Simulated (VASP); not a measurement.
# SrTiO3 (Tausonite): structure and properties in VASP, part 3 of 3

How well does PBE reproduce what experiment finds for SrTiO3 (Tausonite)? The cell is relaxed first, and properties follow on it. The start is a cell from a database of measured crystal structures.

VASP 6.6.1, plane waves and PAW; the level of theory is named at each step.

So far, gap on the k-mesh (eV): step 2 (full relaxation (PBE)) 1.86; step 18 (response to an electric field (PBE)) 1.80; step 19 (independent-particle dielectric function (PBE)) 1.80; step 20 (core levels (PBE)) 1.86; step 22 (starting orbitals for the hybrid) 1.78.

## (23) Bands along the symmetry lines (HSE06)

This step: HSE06; plane waves and PAW (Sr_sv, Ti_sv, O) (VASP 6.6.1).

HSE06 mixes in a quarter of exact exchange at short range, at far higher cost; in semiconductors this cures much of the gap error, while metals seldom gain.

File INCAR:

```
SYSTEM = SrTiO3
PREC = Accurate
ENCUT = 520
EDIFF = 1E-06
NELM = 100
ISMEAR = 0
SIGMA = 0.05
LREAL = .FALSE.
ALGO = Normal
LHFCALC = .TRUE.
AEXX = 0.25
GGA = PE
HFSCREEN = 0.2
LASPH = .TRUE.
NBANDS = 26
PRECFOCK = Fast
LORBIT = 11
LWAVE = .FALSE.
LCHARG = .FALSE.
KPAR = 4
```

File POSCAR:

```
SrTiO3
1.0
    3.9410981966      0.0000000000      0.0000000000
    0.0000000000      3.9410981966      0.0000000000
    0.0000000000      0.0000000000      3.9410981966
Sr Ti O
1 1 3
Direct
    0.5000000000      0.5000000000      0.5000000000
    0.0000000000      0.0000000000      0.0000000000
    0.5000000000      0.0000000000      0.0000000000
    0.0000000000      0.5000000000      0.0000000000
    0.0000000000      0.0000000000      0.5000000000
```

File KPOINTS:

```
Automatic mesh
0
Gamma
4 4 4
0 0 0
```

File KPOINTS_OPT:

```
Line mode
6
Line-mode
Reciprocal
  0.00000000   0.00000000   0.00000000 GAMMA
  0.00000000   0.50000000   0.00000000 X

  0.00000000   0.50000000   0.00000000 X
  0.50000000   0.50000000   0.00000000 M

  0.50000000   0.50000000   0.00000000 M
  0.00000000   0.00000000   0.00000000 GAMMA

  0.00000000   0.00000000   0.00000000 GAMMA
  0.50000000   0.50000000   0.50000000 R

  0.50000000   0.50000000   0.50000000 R
  0.00000000   0.50000000   0.00000000 X

  0.50000000   0.50000000   0.00000000 M
  0.50000000   0.50000000   0.50000000 R
```

The projector-augmented-wave data sets are Sr_sv, Ti_sv and O (PBE family, release 64).

The WAVECAR or CHGCAR of an earlier step is read.

Command:

```sh
mpirun -np 4 vasp_std
```

The job ended after 6.4 min (4 MPI ranks of Intel Xeon 6975P-C (Granite Rapids), shared host; peak memory 1.2 GiB; 25 min of CPU time).

The PAW data sets were made with PBE, which is usual practice but a small mismatch for other functionals.

Numbers from this step:

```
SCF cycles                        : 12
free energy (TOTEN)               : -48.68 eV
Fermi energy                      : 3.267 eV
least gap on mesh and path        : 3.243 eV
least direct gap on mesh and path : 3.635 eV
```

The electronic bands at the labelled points (eV, zero at the valence-band top; v1 is the highest filled band, c1 the lowest empty one):

| point | v4 | v3 | v2 | v1 | c1 | c2 | c3 | c4 |
| --- | --- | --- | --- | --- | --- | --- | --- | --- |
| Γ | -1.21 | -0.39 | -0.39 | -0.39 | 3.24 | 3.24 | 3.24 | 5.51 |
| 0.40 of the way | -1.51 | -1.41 | -0.59 | -0.59 | 3.30 | 4.01 | 4.01 | 5.51 |
| X | -2.44 | -2.00 | -0.79 | -0.79 | 3.42 | 5.27 | 5.27 | 5.52 |
| 0.40 of the way | -2.07 | -1.41 | -1.26 | -0.92 | 4.11 | 5.27 | 5.36 | 6.15 |
| M | -1.97 | -1.68 | -1.68 | -0.09 | 5.28 | 5.28 | 5.83 | 6.54 |
| 0.40 of the way | -1.87 | -1.54 | -1.37 | -0.60 | 4.60 | 4.72 | 5.11 | 6.31 |
| Γ | -1.21 | -0.39 | -0.39 | -0.39 | 3.24 | 3.24 | 3.24 | 5.51 |
| 0.40 of the way | -2.37 | -1.00 | -1.00 | -0.83 | 4.40 | 4.48 | 4.48 | 7.17 |
| R | -3.96 | 0.00 | 0.00 | 0.00 | 6.05 | 6.05 | 6.05 | 8.55 |
| 0.40 of the way | -3.34 | -0.74 | -0.60 | -0.32 | 5.30 | 5.64 | 5.68 | 8.37 |
| X | -2.44 | -2.00 | -0.79 | -0.79 | 3.42 | 5.27 | 5.27 | 5.52 |
| jump to M | -1.97 | -1.68 | -1.68 | -0.09 | 5.28 | 5.28 | 5.83 | 6.54 |
| 0.40 of the way | -3.05 | -0.94 | -0.94 | -0.06 | 5.49 | 5.49 | 5.91 | 7.74 |
| R | -3.96 | 0.00 | 0.00 | 0.00 | 6.05 | 6.05 | 6.05 | 8.55 |

Of the projections kept (Sr, Ti, O), the largest for each band there; the rest of the weight can lie on other orbitals:

| point | v4 | v3 | v2 | v1 | c1 | c2 | c3 | c4 |
| --- | --- | --- | --- | --- | --- | --- | --- | --- |
| Γ | O 1.00 | O 0.96 | O 0.96 | O 0.96 | Ti 0.97 | Ti 0.97 | Ti 0.97 | Ti 0.95 |
| X | O 0.78 | O 0.94 | O 0.94 | O 0.94 | Ti 1.00 | Ti 0.83 | Ti 0.83 | Ti 0.95 |
| M | O 0.85 | O 0.94 | O 0.94 | O 0.99 | Ti 0.84 | Ti 0.84 | Ti 0.88 | Ti 0.89 |
| Γ | O 1.00 | O 0.96 | O 0.96 | O 0.96 | Ti 0.97 | Ti 0.97 | Ti 0.97 | Ti 0.95 |
| R | O 0.70 | O 1.00 | O 1.00 | O 1.00 | Ti 0.86 | Ti 0.86 | Ti 0.86 | Sr 0.85 |
| X | O 0.78 | O 0.94 | O 0.94 | O 0.94 | Ti 1.00 | Ti 0.83 | Ti 0.83 | Ti 0.95 |

The gap moves by +1.44 eV against PBE, which ran on another mesh.

## (24) Band structure (TB-mBJ)

This step: TB-mBJ; plane waves and PAW (Sr_sv, Ti_sv, O) (VASP 6.6.1).

Levels along the symmetry lines show where the bands peak and cross; KPOINTS_OPT computes them in the converged potential. TB-mBJ is a local potential fitted to gaps: it costs far less than a hybrid but gives no energy.

File INCAR:

```
SYSTEM = SrTiO3
PREC = Accurate
ENCUT = 520
EDIFF = 1E-06
NELM = 150
ISMEAR = 0
SIGMA = 0.05
LREAL = .FALSE.
ALGO = Normal
METAGGA = MBJ
LASPH = .TRUE.
NBANDS = 35
LORBIT = 11
LWAVE = .FALSE.
LCHARG = .FALSE.
KPAR = 4
```

POSCAR is that of step 23.

File KPOINTS:

```
Automatic mesh
0
Gamma
7 7 7
0 0 0
```

Edit KPOINTS_OPT of step 23 so:

```diff
@@ -1,3 +1,3 @@
 Line mode
-6
+16
 Line-mode
```

Command:

```sh
mpirun -np 4 vasp_std
```

The job ended after 51 s (4 MPI ranks; peak memory 0.86 GiB).

This functional is a potential without an energy, so its energies, forces and stress mean nothing and are not read.

This step gave:

```yaml
scf_cycles: 61
bands: 35
irreducible_k_points: 20
fermi_energy: 4.801 eV
least_gap_on_mesh_and_path: 2.766 eV
least_direct_gap_on_mesh_and_path: 3.191 eV
```

Electronic bands along the path, in eV, zero at the valence-band top; v1 is the highest filled band, c1 the lowest empty one:

| point | v4 | v3 | v2 | v1 | c1 | c2 | c3 | c4 |
| --- | --- | --- | --- | --- | --- | --- | --- | --- |
| Γ | -1.05 | -0.42 | -0.42 | -0.42 | 2.77 | 2.77 | 2.77 | 4.04 |
| 0.47 of the way | -1.43 | -1.32 | -0.61 | -0.61 | 2.82 | 3.51 | 3.51 | 4.04 |
| X | -1.99 | -1.61 | -0.75 | -0.75 | 2.89 | 4.04 | 4.31 | 4.31 |
| 0.47 of the way | -1.64 | -1.31 | -1.20 | -0.60 | 3.57 | 4.31 | 4.48 | 4.78 |
| M | -1.70 | -1.40 | -1.40 | -0.07 | 4.32 | 4.32 | 4.83 | 5.08 |
| 0.47 of the way | -1.54 | -1.27 | -1.07 | -0.61 | 3.64 | 3.74 | 4.08 | 4.75 |
| Γ | -1.05 | -0.42 | -0.42 | -0.42 | 2.77 | 2.77 | 2.77 | 4.04 |
| 0.47 of the way | -2.34 | -0.87 | -0.87 | -0.61 | 3.89 | 3.95 | 3.95 | 6.05 |
| R | -3.31 | 0.00 | 0.00 | 0.00 | 4.96 | 4.96 | 4.96 | 7.83 |
| 0.47 of the way | -2.56 | -0.77 | -0.62 | -0.38 | 4.19 | 4.58 | 4.60 | 6.42 |
| X | -1.99 | -1.61 | -0.75 | -0.75 | 2.89 | 4.04 | 4.31 | 4.31 |
| jump to M | -1.70 | -1.40 | -1.40 | -0.07 | 4.32 | 4.32 | 4.83 | 5.08 |
| 0.53 of the way | -3.02 | -0.50 | -0.50 | -0.03 | 4.64 | 4.64 | 4.90 | 6.86 |
| R | -3.31 | 0.00 | 0.00 | 0.00 | 4.96 | 4.96 | 4.96 | 7.83 |

Of the projections kept (Sr, Ti, O), the largest for each band there; the rest of the weight can lie on other orbitals:

| point | v4 | v3 | v2 | v1 | c1 | c2 | c3 | c4 |
| --- | --- | --- | --- | --- | --- | --- | --- | --- |
| Γ | O 1.00 | O 0.96 | O 0.96 | O 0.96 | Ti 0.98 | Ti 0.98 | Ti 0.98 | Ti 0.96 |
| X | O 0.80 | O 0.95 | O 0.95 | O 0.95 | Ti 1.00 | Ti 0.96 | Ti 0.85 | Ti 0.85 |
| M | O 0.86 | O 0.96 | O 0.96 | O 0.99 | Ti 0.86 | Ti 0.86 | Ti 0.89 | Ti 0.89 |
| Γ | O 1.00 | O 0.96 | O 0.96 | O 0.96 | Ti 0.98 | Ti 0.98 | Ti 0.98 | Ti 0.96 |
| R | O 0.75 | O 1.00 | O 1.00 | O 1.00 | Ti 0.87 | Ti 0.87 | Ti 0.87 | Sr 0.90 |
| X | O 0.80 | O 0.95 | O 0.95 | O 0.95 | Ti 1.00 | Ti 0.96 | Ti 0.85 | Ti 0.85 |

The gap moves by +0.96 eV against PBE.

## (25) Summary of results

```yaml
relaxed_volume: 12.24 Å³/atom
relaxed_conventional_cell_a_b_c: 3.941, 3.941, 3.941 Å
space_group_after_relaxing_within_0p02_a: Pm-3m (No. 221)
band_gap: 1.80 eV, indirect (least direct gap of that run 2.17 eV)
gap_among_the_points_of_the_dos_mesh_alone_an_upper_bound: 1.80 eV
highest_zone_centre_mode: 509 cm⁻¹
imaginary_zone_centre_modes: 3, down to 131i cm⁻¹
bulk_modulus_from_the_fit: 169 GPa
volume_from_the_fit: 12.3 Å³/atom
bulk_modulus_hill: 168 GPa
shear_modulus_hill: 109 GPa
debye_temperature_from_the_elastic_constants: 668 K
strongest_peak_of_eps_2_mean_over_directions: 4.30 eV
eps_1_at_zero_frequency_no_local_fields_mean: 6.40
shallowest_level_of_the_frozen_cores: Sr1 3d, 120.0 eV deep
band_gap_pbe_soc: 1.79 eV, indirect (least direct gap of that run 2.14 eV)
band_gap_hse06: 3.24 eV, indirect (least direct gap of that run 3.64 eV)
band_gap_tb_mbj: 2.77 eV, indirect (least direct gap of that run 3.19 eV)
```

In words: With PBE, SrTiO3 (Tausonite) relaxes to 12.24 Å³/atom in space group Pm-3m (held by the symmetry of the run), has an indirect gap of 1.80 eV (3.24 eV with HSE06) and has a bulk modulus of 169 GPa. Against the listed cell the volume lies +2.8 %. Response to an electric field (PBE): Mean Born effective charge: Sr1 2.55, Ti2 7.38, O3 -3.31 e. Band structure (PBE + SOC): On this path the gap is indirect, 1.79 eV, with the valence top at R and the conduction bottom at Γ. The least direct gap is 2.14 eV. Bands along the symmetry lines (HSE06): On this path the gap is indirect, 3.24 eV, with the valence top at R and the conduction bottom at Γ. The least direct gap is 3.64 eV. Band structure (TB-mBJ): On this path the gap is indirect, 2.77 eV, with the valence top at R and the conduction bottom at Γ. The least direct gap is 3.19 eV. The other levels ran on the cell relaxed with PBE, and without spin-orbit coupling unless named. Measured elastic constants soften with temperature, which the static lattice leaves out. LASPH was switched on together with spin-orbit coupling, so shifts put down to the coupling hold both changes. Semilocal functionals usually underestimate gaps. Imaginary modes at Γ mean that the cell would distort to a lower symmetry. No search among competing phases was made, and a listed structure need not be the one stable at ambient conditions. All values are for a static lattice at zero temperature.

Comparison with the measured values:

| quantity | measured | PBE |
| --- | --- | --- |
| lattice constant a (Å) | 3.9052 | 3.941 (+0.9 %) |
| elastic constant C11 (GPa) | 322 | 312 (-3.1 %) |
| elastic constant C12 (GPa) | 104 | 97 (-7.1 %) |
| elastic constant C44 (GPa) | 125 | 109 (-12.7 %) |

Measured values from pmc:4981879 (2016) and arxiv:2303.03473 (2023).

How well it matches: The lattice constant a is off by +0.9 %: fair agreement. The elastic constant C11 is off by -3.1 %: good agreement. The elastic constant C12 is off by -7.1 %: good agreement. The elastic constant C44 is off by -12.7 %: fair agreement. The grades are ours: good and fair within 0.7 and 1.5 % for the lattice constant a. Zero-point motion and thermal expansion are not in the computed lattice constants. As a rule both would widen the computed cell, so the excess over experiment is if anything larger than shown.

[Lines on the potential files, build, host, timing and source positions are cut from VASP's logs without a mark.]

[Logs are printed without paths, hosts, clocks, repeated set-up lines and the standing remarks that a program may print on its own settings, such as how far it seeks lower states.]

[Hosts, paths, dates, database ids (printed as entryN), source tags and the programs' standing remarks are cut or masked in the printed files.]

[A measured line is paired with the nearest computed mode of its activity, which favours agreement.]

[In band tables of VASP the shares of atoms and orbitals are scaled to a sum of 1 inside the atoms' spheres.]
